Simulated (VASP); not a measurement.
Wanted: the native input for a VASP 6.6.1 run.

- Task: single point
- Functional: PBE
- Potentials or basis: VASP PAW PBE potentials, release 64 (Ta_pv, Ru_pv)
- Cutoff: 520 eV
- k mesh: 14 × 14 × 14
- Occupations: gaussian, width 0.15 eV
- Spin: no spin polarisation
- Dipole correction: no
- Further INCAR settings: ALGO = Fast; EDIFF = 1e-07; NBANDS = 20

The structure of TaRu lies in POSCAR:

```
TaRu
1.0
    3.1736664295      0.0000000000     -0.2618274804
    0.0000000000      3.1736664295      0.0000000000
   -0.2618274804      0.0000000000      3.1736664295
Ta Ru
1 1
Direct
    0.5000000000      0.5000000000      0.5000000000
    0.0000000000      0.0000000000      0.0000000000
```

The cell isn't the ideal one: engineering shear strain xz -0.1650, engineering shear strain yz +0.0000.

The input as run:

INCAR

```
ALGO = Fast
EDIFF = 1E-7
ENCUT = 520
GGA = PE
ISIF = 2
ISMEAR = 0
LASPH = True
LCHARG = True
LELF = True
LREAL = False
LVHAR = True
LWAVE = False
NBANDS = 20
NELM = 80
PREC = Accurate
SIGMA = 0.15
```

KPOINTS

```
k-points
0
Gamma
  14 14 14
```

Potentials or basis: VASP PAW PBE potentials, release 64 (Ta_pv, Ru_pv).

The run is started by

```console
$ cat potpaw_PBE.64/Ta_pv/POTCAR potpaw_PBE.64/Ru_pv/POTCAR > POTCAR
$ mpirun -np 1 vasp_std > vasp.out
```

Results of the run:

```yaml
Pressure: 5.9 GPa
Band_gap_on_the_k_mesh: none (metal or under the smearing width)
```

Run time: 87 s on 1 thread of Intel(R) Xeon(R) 6975P-C (Granite Rapids), with other jobs on the host, peak memory 0.37 GiB.
